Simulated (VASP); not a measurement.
# BN: G0W0 on PBE, by k mesh and long-wave term of the screening

BN, P6_3mc (no. 186), 4 atoms in the cell. PBE, GW; PAW potentials N_GW, B_GW (PBE set).

| k mesh | Long-wave term of the screening | Quasiparticle gap on the mesh (eV) | Gap of the starting point on the mesh (eV) | Quasiparticle gap at the zone centre (eV) | Starting gap at the zone centre (eV) | Correction of the gap between the band edges on the mesh (eV) | Time (s) |
|---|---|---|---|---|---|---|---|
| 2 × 2 × 1 | perturbation theory (k.p) | 7.84 | 6.49 | 9.98 | 8.11 | 1.36 | 4.0 |
| 2 × 2 × 1 | finite differences along k (LPEAD) | 8.39 | 6.49 | 10.54 | 8.11 | 1.90 | 4.0 |
| 3 × 3 × 2 | perturbation theory (k.p) | 6.46 | 5.15 | 10.24 | 8.28 | 1.31 | 6.1 |
| 3 × 3 × 2 | finite differences along k (LPEAD) | 6.66 | 5.15 | 10.44 | 8.28 | 1.51 | 6.6 |
| 4 × 4 × 2 | perturbation theory (k.p) | 7.76 | 6.27 | 10.30 | 8.32 | 1.49 | 8.6 |
| 4 × 4 × 2 | finite differences along k (LPEAD) | 7.84 | 6.27 | 10.38 | 8.32 | 1.56 | 9.0 |

Limits: rows 1, 2: band edges that lie off the 2 × 2 × 1 mesh are missed; rows 3, 4: band edges that lie off the 3 × 3 × 2 mesh are missed; rows 5, 6: band edges that lie off the 4 × 4 × 2 mesh are missed.

## Input of the first row

INCAR.step1:
```
ALGO = Normal
EDIFF = 1E-8
ENCUT = 500
GGA = PE
ISMEAR = 0
LASPH = True
LCHARG = False
LREAL = False
LWAVE = True
NELM = 150
PREC = Accurate
SIGMA = 0.05
```

INCAR.step2, as INCAR.step1 but for:
```
- ALGO = Normal
- NELM = 150
+ ALGO = Exact
+ ISTART = 1
+ LOPTICS = True
+ NBANDS = 72
+ NELM = 1
```

INCAR.step3:
```
ALGO = EVGW0
ENCUT = 500
ENCUTGW = 130
GGA = PE
ISMEAR = 0
ISTART = 1
LASPH = True
LCHARG = False
LREAL = False
LWAVE = False
NBANDS = 72
NBANDSGW = 12
NELMGW = 1
NOMEGA = 50
OMEGAMAX = 20
PREC = Accurate
PRECFOCK = Fast
SIGMA = 0.05
```

KPOINTS:
```
k-points
0
Gamma
  2 2 1
```

POSCAR:
```
BN
1.0
    2.5539396017      0.0000000000      0.0000000000
   -1.2769698009      2.2117765748      0.0000000000
    0.0000000000      0.0000000000      4.2268550000
N B
2 2
Direct
    0.3333333333      0.6666666667      0.1252760000
    0.6666666667      0.3333333333      0.6252760000
    0.3333333333      0.6666666667      0.4997240000
    0.6666666667      0.3333333333      0.9997240000
```

Commands (each step's output is kept before the next begins):
```
cat potpaw_PBE.64/N_GW/POTCAR potpaw_PBE.64/B_GW/POTCAR > POTCAR
cp INCAR.step1 INCAR
mpirun -np 4 vasp_std > vasp.out
cp INCAR.step2 INCAR
mpirun -np 4 vasp_std > vasp.out
cp INCAR.step3 INCAR
mpirun -np 4 vasp_std > vasp.out
```

Changes of the last row against the first:
```
(step 1)
+ KPAR = 4
(step 2)
+ LPEAD = True
+ KPAR = 4
(step 3)
+ KPAR = 4
(KPOINTS)
-  2 2 1
+  4 4 2
```

VASP 6.6.1 took 4.0 s on 4 cores (AMD EPYC 9R45 (Zen 5)), a shared host.
